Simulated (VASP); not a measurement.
# SrMn2As2: the relaxed cell at several levels, part 5 of 7

Aim: relax SrMn2As2 with several functionals and dispersion schemes, and compare the cells. The start is a computed cell from the Materials Project.

VASP 6.6.1, plane waves and PAW; the level of theory is named at each step.

Still holding for the runs below: The magnetic order is the lowest of the few collinear ones that converged above; longer or canted patterns were not tried.

So far. Step 7 (The orders side by side): The session goes on in the lowest magnetic state found: antiferromagnetic. The next one lies 32.8 meV an atom higher. Step 8 (Relaxation with LDA): It ends with a largest force of 0.005 eV/Å and a pressure of -0.05 GPa. The conventional cell has a = 3.982 and c = 7.129 Å. The largest moment is 2.71 μB.

### Step 9. Relaxation with PBEsol

This step: PBEsol, spin-polarised from an antiferromagnetic start; plane waves and PAW (Sr_sv, Mn_pv, As) (VASP 6.6.1).

PBEsol restores the gradient expansion of exchange and is tuned for the cells of solids.

Input file INCAR:

```
SYSTEM = SrMn2As2
PREC = Accurate
ENCUT = 520
EDIFF = 1E-06
NELM = 100
ISMEAR = -1
SIGMA = 0.05
LREAL = .FALSE.
ALGO = Normal
GGA = PS
NBANDS = 31
ISPIN = 2
MAGMOM = 0 3.15 -3.15 0.01 -0.01
LASPH = .TRUE.
LMAXMIX = 4
LORBIT = 11
LWAVE = .FALSE.
LCHARG = .FALSE.
KPAR = 8
IBRION = 2
NSW = 60
ISIF = 3
EDIFFG = -0.01
```

Input file POSCAR:

```
SrMn2As2
1.0
    4.0763099881      0.0000000000      0.0000000000
   -2.0381549941      3.5301880034      0.0000000000
    0.0000000000      0.0000000000      7.3514670000
Sr Mn As
1 2 2
Direct
    0.0000000000      0.0000000000      0.0000000000
    0.6666666700      0.3333333300      0.3876830000
    0.3333333300      0.6666666700      0.6123170000
    0.6666666700      0.3333333300      0.7179570000
    0.3333333300      0.6666666700      0.2820430000
```

Input file KPOINTS:

```
Automatic mesh
0
Gamma
6 6 3
0 0 0
```

Potentials, in the order of the species: Sr_sv, Mn_pv and As (PBE family, release 64).

On the command line:

```sh
$ mpirun -np 8 vasp_std
```

Output:

```text
[banner, memory and clock lines left out]
running    8 mpi-ranks, on    1 nodes
 distrk:  each k-point on    1 cores,    8 groups
 distr:  one band on    1 cores,    1 groups

 POSCAR found type information on POSCAR SrMnAs
 POSCAR found :  3 types and       5 ions
 [... a notice as in an earlier step ...]

 [... a notice as in an earlier step ...]

 LDA part: xc-table for (Slater+PW92), standard interpolation
 POSCAR, INCAR and KPOINTS ok, starting setup
 FFT: planning ... GRIDC
 FFT: planning ... GRID_SOFT
 FFT: planning ... GRID
 WAVECAR not read
 entering main loop
       N       E                     dE             d eps       ncg     rms          rms(c)
DAV:   1     0.441143661142E+03    0.44114E+03   -0.24476E+04  2252   0.153E+03
DAV:   2    -0.460899414389E+01   -0.44575E+03   -0.42751E+03  2159   0.416E+02
DAV:   3    -0.366743951243E+02   -0.32065E+02   -0.30770E+02  2660   0.112E+02
DAV:   4    -0.378509895643E+02   -0.11766E+01   -0.11693E+01  3219   0.182E+01
DAV:   5    -0.378924524872E+02   -0.41463E-01   -0.41443E-01  2847   0.297E+00    0.297E+01
DAV:   6    -0.438184421918E+02   -0.59260E+01   -0.92027E+01  2736   0.720E+01    0.394E+01
DAV:   7    -0.337266303005E+02    0.10092E+02   -0.64777E+01  2550   0.641E+01    0.134E+01
DAV:   8    -0.341378907194E+02   -0.41126E+00   -0.47003E+00  2482   0.109E+01    0.900E+00
DAV:   9    -0.339571309541E+02    0.18076E+00   -0.12777E+00  2841   0.865E+00    0.331E+00
DAV:  10    -0.339584025415E+02   -0.12716E-02   -0.28658E-01  2981   0.336E+00    0.114E+00
DAV:  11    -0.339673998701E+02   -0.89973E-02   -0.33684E-02  2624   0.129E+00    0.452E-01
DAV:  12    -0.339680581802E+02   -0.65831E-03   -0.35734E-03  2806   0.374E-01    0.281E-01
DAV:  13    -0.339679034716E+02    0.15471E-03   -0.17342E-03  2798   0.386E-01    0.877E-02
DAV:  14    -0.339679504638E+02   -0.46992E-04   -0.94766E-04  3022   0.194E-01    0.601E-02
DAV:  15    -0.339679463482E+02    0.41157E-05   -0.85219E-05  2503   0.768E-02    0.333E-02
DAV:  16    -0.339679415483E+02    0.47998E-05   -0.64304E-05  2868   0.565E-02    0.111E-02
DAV:  17    -0.339679423297E+02   -0.78133E-06   -0.75127E-06  2305   0.138E-02
   1 F= -.33967942E+02 E0= -.33958398E+02  d E =-.339679E+02  mag=    -0.0000
 curvature:   0.00 expect dE= 0.000E+00 dE for cont linesearch  0.000E+00
 trial: gam= 0.00000 g(F)=  0.113E-01 g(S)=  0.526E-01 ort = 0.000E+00 (trialstep = 0.100E+01)
 search vector abs. value=  0.639E-01
 bond charge predicted
       N       E                     dE             d eps       ncg     rms          rms(c)
DAV:   1    -0.339938325025E+02   -0.25891E-01   -0.91788E+00  2714   0.505E+01    0.327E+00
DAV:   2    -0.340512070070E+02   -0.57375E-01   -0.16751E+00  2430   0.116E+01    0.195E+00
DAV:   3    -0.340214266674E+02    0.29780E-01   -0.10445E-01  2786   0.339E+00    0.126E+00
DAV:   5    -0.339984731875E+02    0.15282E-02   -0.92334E-03  2674   0.814E-01    0.216E-01
DAV:   6    -0.339985659421E+02   -0.92755E-04   -0.10366E-03  2960   0.222E-01    0.123E-01
DAV:   7    -0.339985767138E+02   -0.10772E-04   -0.14127E-04  2830   0.119E-01    0.569E-02
DAV:   8    -0.339985815545E+02   -0.48407E-05   -0.69135E-05  2592   0.719E-02    0.167E-02
DAV:   9    -0.339985827388E+02   -0.11842E-05   -0.39232E-06  2306   0.157E-02    0.780E-03
DAV:  10    -0.339985829237E+02   -0.18495E-06   -0.12717E-06  1629   0.726E-03
   2 F= -.33998583E+02 E0= -.33991548E+02  d E =-.306406E-01  mag=    -0.0000
[...]
3 F= -.33998755E+02 E0= -.33991594E+02  d E =-.308122E-01  mag=     0.0000
[...]
4 F= -.34003492E+02 E0= -.33996892E+02  d E =-.473759E-02  mag=     0.0000
[...]
5 F= -.34004568E+02 E0= -.33998323E+02  d E =-.581304E-02  mag=    -0.0000
 curvature:  -0.94 expect dE=-0.193E-02 dE for cont linesearch -0.193E-05
 trial: gam= 0.32763 g(F)=  0.346E-03 g(S)=  0.171E-02 ort =-0.125E-03 (trialstep = 0.114E+01)
 search vector abs. value=  0.278E-02
 bond charge predicted
       N       E                     dE             d eps       ncg     rms          rms(c)
DAV:   1    -0.340377996202E+02   -0.33232E-01   -0.45365E-01  2342   0.698E+00    0.179E+00
DAV:   2    -0.340404639204E+02   -0.26643E-02   -0.39664E-01  2587   0.672E+00    0.217E+00
DAV:   3    -0.340063182423E+02    0.34146E-01   -0.96742E-02  2631   0.359E+00    0.290E-01
DAV:   4    -0.340062718414E+02    0.46401E-04   -0.92641E-03  3218   0.470E-01    0.252E-01
DAV:   5    -0.340058243057E+02    0.44754E-03   -0.19594E-03  3163   0.391E-01    0.167E-01
DAV:   6    -0.340058497884E+02   -0.25483E-04   -0.16193E-04  3258   0.711E-02    0.118E-01
DAV:   7    -0.340058438320E+02    0.59564E-05   -0.12269E-04  3464   0.760E-02    0.184E-02
DAV:   8    -0.340058452950E+02   -0.14630E-05   -0.11610E-05  2552   0.212E-02    0.934E-03
DAV:   9    -0.340058453632E+02   -0.68225E-07   -0.53991E-07  1530   0.483E-03
   6 F= -.34005845E+02 E0= -.33999522E+02  d E =-.127779E-02  mag=    -0.0000
 trial-energy change:   -0.001278  1 .order   -0.001305   -0.002297   -0.000313
 step:   1.3414(harm=  1.3222)  dis= 0.00873  next Energy=   -34.005872 (dE=-0.130E-02)
 reached required accuracy - stopping structural energy minimisation
```

Wall time 2.1 min (8 MPI ranks of AMD EPYC 7R43, shared host); peak memory 2.4 GiB; 17 min of CPU time.

Parts of OUTCAR (step 9):

```text
   NELECT =      46.0000    total number of electrons

 E-fermi :   4.9787

 spin component 1
 k-point     1 :       0.0000    0.0000    0.0000
  band No.  band energies     occupation
    ...
     17       1.9281      1.00000
     18       1.9281      1.00000
     19       3.2121      1.00000
     20       3.2121      1.00000
     21       4.3812      0.99999
     22       5.2221      0.00763
     23       5.2221      0.00763
     24       6.0712      0.00000
     25       6.0712      0.00000
     26       6.5046      0.00000
    ...

 k-point     2 :       0.1667    0.0000    0.0000
  band No.  band energies     occupation
    ...
     19       2.9075      1.00000
     20       3.1887      1.00000
     21       4.2280      1.00000
     22       4.4424      0.99998
     23       4.8415      0.93961
     24       5.3755      0.00036
     25       6.0903      0.00000
     26       6.5541      0.00000
     27       7.1100      0.00000
     28       7.3172      0.00000
    ...

  Total       -0.0460386     -0.0460386     -0.0406007      0.0000000      0.0000000      0.0000000
  in kB       -0.6969568     -0.6969568     -0.6146343      0.0000000      0.0000000      0.0000000
  external PRESSURE =      -0.6695159 kB  Pullay stress =       0.0000000 kB

 POSITION                                       TOTAL-FORCE (eV/Angst)
 -----------------------------------------------------------------------------------
      0.00000     -0.00000      7.18613        -0.000000      0.000000      0.000000
      2.06191      1.19045      2.80074         0.000000     -0.000000      0.002402
     -0.00000      2.38089      4.38539        -0.000000      0.000000     -0.002402
      2.06191      1.19045      5.18637         0.000000     -0.000000      0.004269
     -0.00000      2.38089      1.99976        -0.000000      0.000000     -0.004269
 -----------------------------------------------------------------------------------
    total drift:                                0.000000      0.000000      0.000000

  FREE ENERGIE OF THE ION-ELECTRON SYSTEM (eV)
  ---------------------------------------------------
  free  energy   TOTEN  =       -34.0058453632 eV

  energy  without entropy=      -33.9931995873  energy(sigma->0) =      -33.99952248

 magnetization (x)
# of ion       s       p       d       tot
------------------------------------------
    1        0.000   0.000   0.000   0.000
    2        0.040   0.053   3.352   3.444
    3       -0.040  -0.053  -3.352  -3.444
    4       -0.001   0.024  -0.008   0.015
    5        0.001  -0.024   0.008  -0.015
--------------------------------------------------
tot          0.000   0.000   0.000   0.000

[... 8 parts as in an earlier step ...]

[... 10 further parts left out ...]
```

The PAW data sets were made with PBE, which is usual practice but a small mismatch for other functionals.

Relaxation path:

```csv
step,energy less that of the first step (eV),largest force (eV/Å),pressure (GPa),volume (Å³)
1,0.0000,0.3426,-0.22,105.79
2,-0.0306,0.2543,0.33,105.32
3,-0.0308,0.2334,0.33,105.35
4,-0.0356,0.1349,-0.07,105.97
5,-0.0366,0.0586,-0.37,106.45
6,-0.0379,0.0043,-0.07,105.83
```

```csv
"conventional cell, symmetrised",before,after,change
a (Å),4.076,4.124,+1.2 %
b (Å),4.076,4.124,+1.2 %
c (Å),7.351,7.186,-2.2 %
volume (Å³/atom),21.16,21.17,+0.0 %
```

The atoms that moved most (Å, as changes of fractional coordinates times the final cell):

```csv
atom,dx,dy,dz,length
As4,0.000,0.000,0.027,0.027
As5,0.000,0.000,-0.027,0.027
Mn2,0.000,0.000,0.015,0.015
Mn3,0.000,0.000,-0.015,0.015
```

The relaxed structure:

```xyz
5
Lattice="4.1238 0.0000 0.0000 -2.0619 3.5713 0.0000 0.0000 0.0000 7.1861" Properties=species:S:1:pos:R:3 pbc="T T T"
Sr    0.0000    0.0000    0.0000
Mn    2.0619    1.1904    2.8007
Mn    0.0000    2.3809    4.3854
As    2.0619    1.1904    5.1864
As    0.0000    2.3809    1.9998
```

This step gave:

```
free energy (TOTEN)             : -34.01 eV
energy at zero smearing         : -34.00 eV
Fermi energy                    : 4.979 eV
pressure                        : -0.06695 GPa
SCF cycles over all ionic steps : 60
```

Spin moment in the PAW sphere by atom:

```csv
atom,spin moment in the PAW sphere (μB)
Sr1,0.00
Mn2,3.44
Mn3,-3.44
As4,0.01
As5,-0.01
```

It ends at 21.17 Å³/atom, under 0.05 % from the start, with -0.07 GPa left. The conventional cell has a = 4.124 and c = 7.186 Å. The largest moment is 3.44 μB.

### Step 10. Relaxation with r2SCAN

This step: r2SCAN, spin-polarised from an antiferromagnetic start; plane waves and PAW (Sr_sv, Mn_pv, As) (VASP 6.6.1).

r2SCAN adds the kinetic-energy density, costs more than a GGA and is run with LASPH.

Changes to INCAR since step 9:

```diff
@@ -9,3 +9,4 @@
 ALGO = Normal
-GGA = PS
+METAGGA = R2SCAN
+LASPH = .TRUE.
 NBANDS = 31
@@ -13,3 +14,2 @@
 MAGMOM = 0 3.15 -3.15 0.01 -0.01
-LASPH = .TRUE.
 LMAXMIX = 4
```

POSCAR is that of step 9.

KPOINTS is that of step 9.

On the command line:

```sh
$ mpirun -np 8 vasp_std
```

Output:

```text
[banner, memory and clock lines left out]
running    8 mpi-ranks, on    1 nodes
[...]
[... a notice as in an earlier step ...]

 [... a notice as in an earlier step ...]

 LDA part: xc-table for (None), standard interpolation
 POSCAR, INCAR and KPOINTS ok, starting setup
[...]
entering main loop
       N       E                     dE             d eps       ncg     rms          rms(c)
DAV:   1     0.407095425535E+03    0.40710E+03   -0.25211E+04  2268   0.157E+03
DAV:   2    -0.557140202938E+02   -0.46281E+03   -0.44421E+03  2158   0.430E+02
DAV:   3    -0.893959436957E+02   -0.33682E+02   -0.32522E+02  2688   0.116E+02
DAV:   4    -0.907418990726E+02   -0.13460E+01   -0.13320E+01  3426   0.189E+01
[...]
DAV:  18    -0.784754598861E+02    0.19080E-05   -0.29753E-07  1418   0.431E-03    0.173E-03
DAV:  19    -0.784754614397E+02   -0.15536E-05   -0.13368E-07  1334   0.245E-03    0.769E-04
DAV:  20    -0.784754619861E+02   -0.54647E-06   -0.47846E-08  1264   0.142E-03
   1 F= -.78475462E+02 E0= -.78471568E+02  d E =-.784755E+02  mag=    -0.0000
[... from here on, the cycles between the ionic steps are left out ...]
   2 F= -.78763043E+02 E0= -.78762758E+02  d E =-.287581E+00  mag=    -0.0000
   3 F= -.78770720E+02 E0= -.78770218E+02  d E =-.295258E+00  mag=     0.0000
   4 F= -.78795894E+02 E0= -.78795552E+02  d E =-.251749E-01  mag=     0.0000
   5 F= -.78802550E+02 E0= -.78802298E+02  d E =-.318308E-01  mag=     0.0000
   6 F= -.78811222E+02 E0= -.78810987E+02  d E =-.867164E-02  mag=    -0.0000
   7 F= -.78811597E+02 E0= -.78811367E+02  d E =-.904636E-02  mag=     0.0000
   8 F= -.78811601E+02 E0= -.78811370E+02  d E =-.905019E-02  mag=    -0.0000
   9 F= -.78812000E+02 E0= -.78811757E+02  d E =-.399187E-03  mag=    -0.0000
  10 F= -.78812120E+02 E0= -.78811871E+02  d E =-.519781E-03  mag=    -0.0000
  11 F= -.78812217E+02 E0= -.78811955E+02  d E =-.616843E-03  mag=     0.0000
  12 F= -.78812218E+02 E0= -.78811959E+02  d E =-.617891E-03  mag=    -0.0000
  13 F= -.78812199E+02 E0= -.78811944E+02  d E =-.598120E-03  mag=     0.0000
  14 F= -.78812169E+02 E0= -.78811924E+02  d E =0.293453E-04  mag=     0.0000
 trial-energy change:    0.000029  1 .order   -0.000040   -0.000145    0.000066
 step:   0.9796(harm=  0.9796)  dis= 0.00096  next Energy=   -78.812249 (dE=-0.499E-04)
 reached required accuracy - stopping structural energy minimisation
```

Elapsed: 16 min, on 8 MPI ranks; peak memory 2.6 GiB; 2.1 h of CPU time.

From OUTCAR (step 10):

```text
  Total       -0.0436688     -0.0436688     -0.0144580      0.0000000     -0.0000000     -0.0000000
  in kB       -0.6010690     -0.6010690     -0.1990034      0.0000000     -0.0000000     -0.0000000
  external PRESSURE =      -0.4670472 kB  Pullay stress =       0.0000000 kB

 POSITION                                       TOTAL-FORCE (eV/Angst)
 -----------------------------------------------------------------------------------
      2.14764      3.71982      0.00000        -0.000000     -0.000000      0.000000
      2.14764      1.23994      2.79321         0.000000     -0.000000     -0.009987
     -0.00000      2.47988      4.49205        -0.000000      0.000000      0.009987
      2.14764      1.23994      5.30999         0.000000      0.000000      0.000502
     -0.00000      2.47988      1.97527        -0.000000     -0.000000     -0.000502
 -----------------------------------------------------------------------------------
    total drift:                               -0.000000      0.000000     -0.000000

  FREE ENERGIE OF THE ION-ELECTRON SYSTEM (eV)
  ---------------------------------------------------
  free  energy   TOTEN  =       -78.8121693246 eV

  energy  without entropy=      -78.8116793225  energy(sigma->0) =      -78.81192432

 magnetization (x)
# of ion       s       p       d       tot
------------------------------------------
    1        0.000   0.000   0.000   0.000
    2        0.052   0.061   4.055   4.168
    3       -0.052  -0.061  -4.055  -4.168
    4       -0.003   0.014  -0.006   0.005
    5        0.003  -0.014   0.006  -0.005
--------------------------------------------------
tot          0.000   0.000   0.000   0.000

[... 2 parts as in an earlier step ...]

[... 2 further parts left out ...]
[key lines of the parts left out:]
E-fermi :   4.6638
```

The gap is read on the k-mesh alone, so it is an upper bound where the band edges lie off the mesh. After so large a change of volume the plane waves of the start cell no longer fit, so the final stress carries a basis-set error.

The steps of the relaxation:

```csv
step,energy less that of the first step (eV),largest force (eV/Å),pressure (GPa),volume (Å³)
1,0.0000,0.8314,6.83,105.79
2,-0.2876,0.1882,-1.56,120.18
3,-0.2953,0.2746,-0.57,118.03
4,-0.3204,0.2447,-0.28,117.28
5,-0.3271,0.2279,0.01,116.61
6,-0.3358,0.0887,-0.02,116.31
7,-0.3361,0.0475,-0.01,116.22
8,-0.3361,0.0511,-0.01,116.23
9,-0.3365,0.0287,0.02,116.21
10,-0.3367,0.0173,0.03,116.20
11,-0.3368,0.0066,0.06,116.19
12,-0.3368,0.0070,0.06,116.19
13,-0.3367,0.0117,0.06,116.20
14,-0.3367,0.0100,-0.05,116.40
```

```csv
"conventional cell, symmetrised",before,after,change
a (Å),4.076,4.295,+5.4 %
b (Å),4.076,4.295,+5.4 %
c (Å),7.351,7.285,-0.9 %
volume (Å³/atom),21.16,23.28,+10.0 %
```

The atoms that moved most (Å, as changes of fractional coordinates times the final cell):

```csv
atom,dx,dy,dz,length
As4,0.000,0.000,0.079,0.079
As5,0.000,0.000,-0.079,0.079
Mn2,0.000,0.000,-0.031,0.031
Mn3,0.000,0.000,0.031,0.031
```

The relaxed structure:

```xyz
5
Lattice="4.2953 0.0000 0.0000 -2.1476 3.7198 0.0000 0.0000 0.0000 7.2853" Properties=species:S:1:pos:R:3 pbc="T T T"
Sr    0.0000    0.0000    0.0000
Mn    2.1476    1.2399    2.7932
Mn    0.0000    2.4799    4.4921
As    2.1476    1.2399    5.3100
As    0.0000    2.4799    1.9753
```

Spin moment in the PAW sphere by atom:

```csv
atom,spin moment in the PAW sphere (μB)
Sr1,0.00
Mn2,4.17
Mn3,-4.17
As4,0.01
As5,-0.01
```

It ends at 23.28 Å³/atom, +10.0 % from the start, with -0.05 GPa left. The conventional cell has a = 4.295 and c = 7.285 Å. The largest moment is 4.17 μB.

(Part 5 of 7 ends here.)

[Lines on the potential files, build, host, timing and source positions are cut from VASP's logs without a mark.]

[Logs are printed without paths, hosts, clocks, repeated set-up lines and the standing remarks that a program may print on its own settings, such as how far it seeks lower states.]

[Hosts, paths, dates, database ids (printed as entryN), source tags and the programs' standing remarks are cut or masked in the printed files.]

[A measured line is paired with the nearest computed mode of its activity, which favours agreement.]

[In band tables of VASP the shares of atoms and orbitals are scaled to a sum of 1 inside the atoms' spheres.]
